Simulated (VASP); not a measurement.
# LiPb (P4/mmm) in VASP: a series of runs

Runs on LiPb. Level: PBEsol. Tasks: single point.

All numbers are computed with VASP 6.6.1; they aren't measurements. Logs are shortened: lines on timing, memory, paths and dates and some standing lists are left out, and cuts for length are marked.

### 1 The cell of the first run

The structure is tetragonal, space group P4/mmm (No. 123). The conventional cell has a = 3.522 Å, b = 3.522 Å, c = 3.698 Å, α = 90.00°, β = 90.00°, γ = 90.00°. Li (site symmetry 4/mmm) has 8 Pb at 3.10 Å and 6 Li at 3.52 to 3.70 Å within 4.1 Å. Pb (site symmetry 4/mmm) has 8 Li at 3.10 Å and 6 Pb at 3.52 to 3.70 Å within 4.1 Å.

### 2 Single point, PBEsol (strain +0.000 along x and y, +0.050 along z)

The input, INCAR:

```
SYSTEM = LiPb
ALGO = Fast
EDIFF = 1E-6
ENCUT = 520
GGA = PS
ISIF = 2
ISMEAR = 0
LASPH = .TRUE.
LCHARG = .TRUE.
LELF = .TRUE.
LREAL = .FALSE.
LVHAR = .TRUE.
LWAVE = .FALSE.
NBANDS = 16
NELM = 100
PREC = Accurate
SIGMA = 0.15
```

The input, KPOINTS:

```
k-points
0
G
  14 14 14
  0 0 0
```

The input, POSCAR:

```
LiPb
1.0
    3.5220000000      0.0000000000      0.0000000000
    0.0000000000      3.5220000000      0.0000000000
    0.0000000000      0.0000000000      3.6981000000
Li Pb
1 1
Direct
    0.5000000000      0.5000000000      0.5000000000
    0.0000000000      0.0000000000      0.0000000000
```

Potentials or basis: VASP PAW PBE potentials, release 64 (Li_sv, Pb_d).

The run is started by

```bash
> cat potpaw_PBE.64/Li_sv/POTCAR potpaw_PBE.64/Pb_d/POTCAR > POTCAR
> mpirun -np 1 vasp_std > vasp.out
```

OUTCAR:

```text
SYSTEM = LiPb
   EDIFF = 1E-6
   ENCUT = 520
   GGA = PS
   ISIF = 2
   ISMEAR = 0
   LASPH = .TRUE.
   LREAL = .FALSE.
   NELM = 100
   PREC = Accurate

 ion  position               nearest neighbor table
   1  0.500  0.500  0.500-   2 3.10   2 3.10   2 3.10   2 3.10   2 3.10   2 3.10   2 3.10   2 3.10

   2  0.000  0.000  0.000-   1 3.10   1 3.10   1 3.10   1 3.10   1 3.10   1 3.10   1 3.10   1 3.10

  LATTYP: Found a simple tetragonal cell.
 ALAT       =     3.5220000000
 C/A-ratio  =     1.0500000000

  Lattice vectors:

 A1 = (   3.5220000000,   0.0000000000,   0.0000000000)
 A2 = (   0.0000000000,   3.5220000000,   0.0000000000)
 A3 = (   0.0000000000,   0.0000000000,   3.6981000000)

Analysis of symmetry for initial positions (statically):
=====================================================================
 Subroutine PRICEL returns:
 Original cell was already a primitive cell.

 Routine SETGRP: Setting up the symmetry group for a
 simple tetragonal supercell.

 Subroutine GETGRP returns: Found 16 space group operations
 (whereof 16 operations were pure point group operations)
 out of a pool of 16 trial point group operations.

The static configuration has the point symmetry D_4h.

Analysis of symmetry for dynamics (positions and initial velocities):
=====================================================================
 Subroutine PRICEL returns:
 Original cell was already a primitive cell.

 Routine SETGRP: Setting up the symmetry group for a
 simple tetragonal supercell.

 Subroutine GETGRP returns: Found 16 space group operations
 (whereof 16 operations were pure point group operations)
 out of a pool of 16 trial point group operations.

The dynamic configuration has the point symmetry D_4h.

 Subroutine INISYM returns: Found 16 space group operations
 (whereof 16 operations are pure point group operations),
 and found     1 'primitive' translations

----------------------------------------------------------------------------------------

                                     Primitive cell

  volume of cell :      45.8730

  direct lattice vectors                    reciprocal lattice vectors
     3.522000000  0.000000000  0.000000000     0.283929585  0.000000000  0.000000000
     0.000000000  3.522000000  0.000000000     0.000000000  0.283929585  0.000000000
     0.000000000  0.000000000  3.698100000     0.000000000  0.000000000  0.270409129

  length of vectors
     3.522000000  3.522000000  3.698100000     0.283929585  0.283929585  0.270409129

  position of ions in fractional coordinates (direct lattice)
     0.500000000  0.500000000  0.500000000
     0.000000000  0.000000000  0.000000000

  ion indices of the primitive-cell ions
   primitive index   ion index
                 1           1
                 2           2

----------------------------------------------------------------------------------------

 KPOINTS: k-points

Automatic generation of k-mesh.
 Grid dimensions read from file:
 generate k-points for:   14   14   14

 Generating k-lattice:

  Cartesian coordinates                     Fractional coordinates (reciprocal lattice)
     0.020280685  0.000000000  0.000000000     0.071428571  0.000000000  0.000000000
     0.000000000  0.020280685  0.000000000     0.000000000  0.071428571  0.000000000
     0.000000000  0.000000000  0.019314938     0.000000000  0.000000000  0.071428571

  Length of vectors
     0.020280685  0.020280685  0.019314938

  Shift w.r.t. Gamma in fractional coordinates (k-lattice)
     0.000000000  0.000000000  0.000000000

 Subroutine IBZKPT returns following result:
 ===========================================

 Found    288 irreducible k-points:

 Following reciprocal coordinates:
            Coordinates               Weight
  0.000000  0.000000  0.000000      1.000000
  0.071429  0.000000  0.000000      4.000000
  0.142857  0.000000  0.000000      4.000000
  0.214286  0.000000  0.000000      4.000000
  0.285714  0.000000  0.000000      4.000000
  0.357143  0.000000  0.000000      4.000000
[... 16 lines left out ...]
  0.285714  0.214286  0.000000      8.000000
  0.357143  0.214286  0.000000      8.000000
 [... further k-points ...]
   k-points           NKPTS =    288   k-points in BZ     NKDIM =    288   number of bands    NBANDS=     16
   number of dos      NEDOS =    301   number of ions     NIONS =      2
   total plane-waves  NPLWV =  21952
   dimension x,y,z NGX =    28 NGY =   28 NGZ =   28
   dimension x,y,z NGXF=    56 NGYF=   56 NGZF=   56
   ions per type =               1   1
   NGX,Y,Z   is equivalent  to a cutoff of  13.22, 13.22, 12.59 a.u.
   NGXF,Y,Z  is equivalent  to a cutoff of  26.43, 26.43, 25.17 a.u.
 SYSTEM =  LiPb
   PREC   = accura    normal or accurate (medium, high low for compatibility)
   ISTART =      0    job   : 0-new  1-cont  2-samecut
   ICHARG =      2    charge: 1-file 2-atom 10-const
   ISPIN  =      1    spin polarized calculation?
   LNONCOLLINEAR =      F non collinear calculations
   LSORBIT =      F    spin-orbit coupling
   LASPH  =      T    aspherical Exc in radial PAW
   ENCUT  =  520.0 eV  38.22 Ry    6.18 a.u.   6.55  6.55  6.88*2*pi/ulx,y,z
   NELM   =    100;   NELMIN=  2; NELMDL= -5     # of ELM steps
   EDIFF  = 0.1E-05   stopping-criterion for ELM
   LREAL  =      F    real-space projection
   EDIFFG = 0.1E-04   stopping-criterion for IOM
   NSW    =      0    number of steps for IOM
   IBRION =     -1    ionic relax: 0-MD 1-quasi-New 2-CG
   NFREE  =      0    steps in history (QN), initial steepest desc. (CG)
   ISIF   =      2    stress and relaxation
   ISYM   =      2    0-nonsym 1-usesym 2-fastsym
   POTIM  = 0.5000    time-step for ionic-motion
   TEBEG  =    0.0;   TEEND  =   0.0 temperature during run
   PSTRESS=    0.0 pullay stress
   NELECT =      17.0000    total number of electrons
   NUPDOWN=      -1.0000    fix difference up-down
   EMIN   =  10.00;   EMAX   =-10.00  energy-range for DOS
   EFERMI =   0.00;   METHOD = LEGACY
   ISMEAR =     0;   SIGMA  =   0.15  broadening in eV -4-tet -1-fermi 0-gaus
   EFERMI_NEDOS =   21; number of points for ismear=-14 and -15
   IALGO  =     68    algorithm
   IMIX   =      4    mixing-type and parameters
     AMIX     =   0.40;   BMIX     =  1.00
     AMIX_MAG =   1.60;   BMIX_MAG =  1.00
  volume/ion in A,a.u.               =      22.94       154.78
  Fermi-wavevector in a.u.,A,eV,Ry     =   1.175904  2.222137 18.813472  1.382751
  Thomas-Fermi vector in A             =   2.312277
   LORBIT       =      0    0 simple, 1 ext, 2 COOP (PROOUT), +10 PAW based schemes
   GGA     = PS    functional components
   LHFCALC =     F    Hartree Fock is set to
   AEXX    =    0.0000 exact exchange contribution
   IVDW    =     0    specifies the selected vdW correction
   LEPSILON=     F    determine dielectric tensor
   LRPA    =     F    only Hartree local field effects (RPA)
 non-spin polarized calculation
 RMM-DIIS sequential band-by-band and
 Gauss-broadening in eV      SIGMA  =   0.15
  energy-cutoff  :      520.00
  volume of cell :       45.87
 maximum number of plane-waves:      1261
 NGX is ok and might be reduce to    28
   NGX = 13   NGY = 13   NGZ = 13

 number of electron      17.0000009 magnetization

 Free energy of the ion-electron system (eV)
  ---------------------------------------------------
  ext. energy  EPLUGINS =         0.00000000
  ---------------------------------------------------
  free energy    TOTEN  =        -6.54089176 eV

  energy without entropy =       -6.53310320  energy(sigma->0) =       -6.53699748

 E-fermi :   5.0807     XC(G=0):  -9.4204

 val. band max:        5.0799453903   @ k =   0.2143   0.2143   0.1429
 cond. band min:       5.0893141508   @ k =   0.2143   0.2143   0.0714
 fundamental gap:      0.0093687605
 Fermi energy:         5.0806927274

 k-point     1 :       0.0000    0.0000    0.0000
  band No.  band energies     occupation
      1     -40.9080      2.00000
      2     -11.6991      2.00000
      3     -11.6561      2.00000
      4     -11.4588      2.00000
      5     -11.4588      2.00000
      6     -11.4403      2.00000
[... 8 lines left out ...]
     15      17.5564      0.00000
     16      17.5564      0.00000

 k-point     2 :       0.0714    0.0000    0.0000
  band No.  band energies     occupation
      1     -40.9079      2.00000
      2     -11.6910      2.00000
      3     -11.6520      2.00000
      4     -11.4630      2.00000
      5     -11.4584      2.00000
      6     -11.4443      2.00000
[... 8 lines left out ...]
     15      17.3039      0.00000
     16      17.3818      0.00000

 k-point     3 :       0.1429    0.0000    0.0000
  band No.  band energies     occupation
      1     -40.9076      2.00000
      2     -11.6759      2.00000
      3     -11.6329      2.00000
      4     -11.4747      2.00000
      5     -11.4573      2.00000
      6     -11.4553      2.00000
[... 8 lines left out ...]
     15      16.7217      0.00000
     16      16.7904      0.00000

 k-point     4 :       0.2143    0.0000    0.0000
  band No.  band energies     occupation
      1     -40.9074      2.00000
      2     -11.6669      2.00000
      3     -11.5928      2.00000
      4     -11.4916      2.00000
      5     -11.4712      2.00000
      6     -11.4559      2.00000
[... 8 lines left out ...]
     15      15.8610      0.00000
     16      16.3114      0.00000
[... 324 lines left out ...]
 k-point    22 :       0.2143    0.2143    0.0000
  band No.  band energies     occupation
      1     -40.9069      2.00000
      2     -11.6028      2.00000
      3     -11.5588      2.00000
      4     -11.5061      2.00000
      5     -11.4893      2.00000
      6     -11.4868      2.00000
[... 8 lines left out ...]
     15      15.4886      0.00000
     16      16.3550      0.00000

 k-point    23 :       0.2857    0.2143    0.0000
  band No.  band energies     occupation
      1     -40.9065      2.00000
      2     -11.5941      2.00000
      3     -11.5260      2.00000
      4     -11.5114      2.00000
      5     -11.5064      2.00000
      6     -11.4860      2.00000
[... 8 lines left out ...]
     15      16.0906      0.00000
     16      17.5109      0.00000

 k-point    24 :       0.3571    0.2143    0.0000
  band No.  band energies     occupation
      1     -40.9063      2.00000
      2     -11.5898      2.00000
      3     -11.5437      2.00000
      4     -11.5227      2.00000
      5     -11.4842      2.00000
      6     -11.4655      2.00000
[... 8 lines left out ...]
     15      16.5579      0.00000
     16      17.7918      0.00000

 [... further k-points ...]

------------------------ aborting loop because EDIFF is reached ----------------------------------------

  FORCE on cell =-STRESS in cart. coord.  units (eV):
  Direction    XX          YY          ZZ          XY          YZ          ZX
  --------------------------------------------------------------------------------------
  -------------------------------------------------------------------------------------
  Total       -0.4130017     -0.4130017     -0.7961441      0.0000000      0.0000000      0.0000000
  in kB      -14.4246418    -14.4246418    -27.8064080      0.0000000      0.0000000      0.0000000
  external PRESSURE =     -18.8852305 kB  Pullay stress =       0.0000000 kB

 VOLUME and BASIS-vectors are now :
 -----------------------------------------------------------------------------
  energy-cutoff  :      520.00
  volume of cell :       45.87
      direct lattice vectors                 reciprocal lattice vectors
     3.522000000  0.000000000  0.000000000     0.283929585  0.000000000  0.000000000
     0.000000000  3.522000000  0.000000000     0.000000000  0.283929585  0.000000000
     0.000000000  0.000000000  3.698100000     0.000000000  0.000000000  0.270409129

 POSITION                                       TOTAL-FORCE (eV/Angst)
 -----------------------------------------------------------------------------------
      1.76100      1.76100      1.84905         0.000000      0.000000      0.000000
      0.00000      0.00000      0.00000         0.000000      0.000000      0.000000
 -----------------------------------------------------------------------------------
    total drift:                                0.000000      0.000000      0.000000

  FREE ENERGIE OF THE ION-ELECTRON SYSTEM (eV)
  ---------------------------------------------------
  free  energy   TOTEN  =        -6.5408917564 eV

  energy  without entropy=       -6.5331032001  energy(sigma->0) =       -6.53699748
```

It took 4.5 min on 1 thread of Oxide Virtual Turin-like, shared host; peak memory 0.28 GiB.

What came out:

```yaml
Free_energy: -6.5409 eV
Band_gap_on_the_k_mesh: zero (an odd number of electrons rules out a gap without spin polarisation)
```

Levels at points of the mesh, in eV from the Fermi level:
```
           k point  band 5  band 6  band 7  band 8  band 9  band 10  band 11  band 12  band 13  band 14
(0.00, 0.00, 0.00)  -16.54  -16.52  -10.32    1.58    2.61     2.61     4.90     6.35     6.70    12.18
(0.50, 0.00, 0.00)  -16.54  -16.53   -8.76   -3.80    3.89     4.94     5.52     6.69     7.64     7.97
(0.50, 0.50, 0.00)  -16.61  -16.40   -7.05   -2.51   -2.51     2.42     5.74     7.90     8.26     8.26
(0.00, 0.00, 0.50)  -16.59  -16.52   -9.12   -3.83    4.60     4.60     6.04     7.41     7.41     8.33
(0.50, 0.00, 0.50)  -16.58  -16.43   -7.42   -2.79   -2.55     2.19     6.46     8.59     9.02     9.19
(0.50, 0.50, 0.50)  -16.43  -16.40   -5.84   -0.66   -0.66    -0.27     2.52     2.52     2.60     6.14
```

Caveat: the cell differs from its parent crystal (strain +0.000 along x and y, +0.050 along z); the cutoff is under 1.25 times the usual one of these potentials, so pressure, stress and relaxed cells hold a basis-set (Pulay) error; the PAW data sets were made with another functional, which shifts forces and pressure a little; spin-orbit coupling is left out, which moves the levels of the heavy elements.

### 3 Single point, PBEsol (strain +0.025 along x and y, +0.000 along z)

The input, INCAR:

```
PREC = Accurate
ENCUT = 520
EDIFF = 1E-7
ISMEAR = 0
SIGMA = 0.15
LREAL = False
LASPH = True
NELM = 60
ALGO = Fast
ISIF = 2
LWAVE = False
LCHARG = True
GGA = PS
LELF = True
LVHAR = True
NBANDS = 16
```

The input, KPOINTS:

```
regular mesh
0
Gamma
  14 14 14
```

The input, POSCAR:

```
LiPb
1.0
    3.6100500000      0.0000000000      0.0000000000
    0.0000000000      3.6100500000      0.0000000000
    0.0000000000      0.0000000000      3.5220000000
Li Pb
1 1
Direct
    0.5000000000      0.5000000000      0.5000000000
    0.0000000000      0.0000000000      0.0000000000
```

Potentials or basis: VASP PAW PBE potentials, release 64 (Li_sv, Pb_d).

The run is started by

```bash
> cat potpaw_PBE.64/Li_sv/POTCAR potpaw_PBE.64/Pb_d/POTCAR > POTCAR
> mpirun -np 1 vasp_std > vasp.out
```

Run time: 4 min. Hardware: 1 thread of Oxide Virtual Turin-like, shared host; peak memory 0.28 GiB.

It converged, with:

| Item | Value |
| --- | --- |
| Free energy | -6.5456 eV |
| Band gap on the k mesh | zero (an odd number of electrons rules out a gap without spin polarisation) |

Levels at points of the mesh, in eV from the Fermi level:
| k point | band 5 | band 6 | band 7 | band 8 | band 9 | band 10 | band 11 | band 12 | band 13 | band 14 |
| --- | --- | --- | --- | --- | --- | --- | --- | --- | --- | --- |
| (0.00, 0.00, 0.00) | -16.53 | -16.53 | -10.31 | 2.08 | 2.08 | 2.62 | 5.11 | 6.22 | 6.60 | 12.33 |
| (0.50, 0.00, 0.00) | -16.56 | -16.52 | -8.94 | -3.81 | 4.23 | 4.78 | 5.80 | 7.03 | 7.53 | 8.18 |
| (0.50, 0.50, 0.00) | -16.58 | -16.43 | -7.43 | -2.67 | -2.67 | 2.19 | 6.45 | 8.59 | 9.11 | 9.11 |
| (0.00, 0.00, 0.50) | -16.53 | -16.53 | -8.74 | -3.79 | 4.40 | 4.40 | 5.60 | 7.16 | 7.16 | 8.10 |
| (0.50, 0.00, 0.50) | -16.59 | -16.41 | -7.23 | -2.65 | -2.52 | 2.31 | 6.08 | 8.23 | 8.64 | 8.71 |
| (0.50, 0.50, 0.50) | -16.42 | -16.40 | -5.85 | -0.66 | -0.46 | -0.46 | 2.52 | 2.56 | 2.56 | 6.14 |

Caveat: the cell differs from its parent crystal (strain +0.025 along x and y, +0.000 along z); the cutoff is under 1.25 times the usual one of these potentials, so pressure, stress and relaxed cells hold a basis-set (Pulay) error; the PAW data sets were made with another functional, which shifts forces and pressure a little; spin-orbit coupling is left out, which moves the levels of the heavy elements.
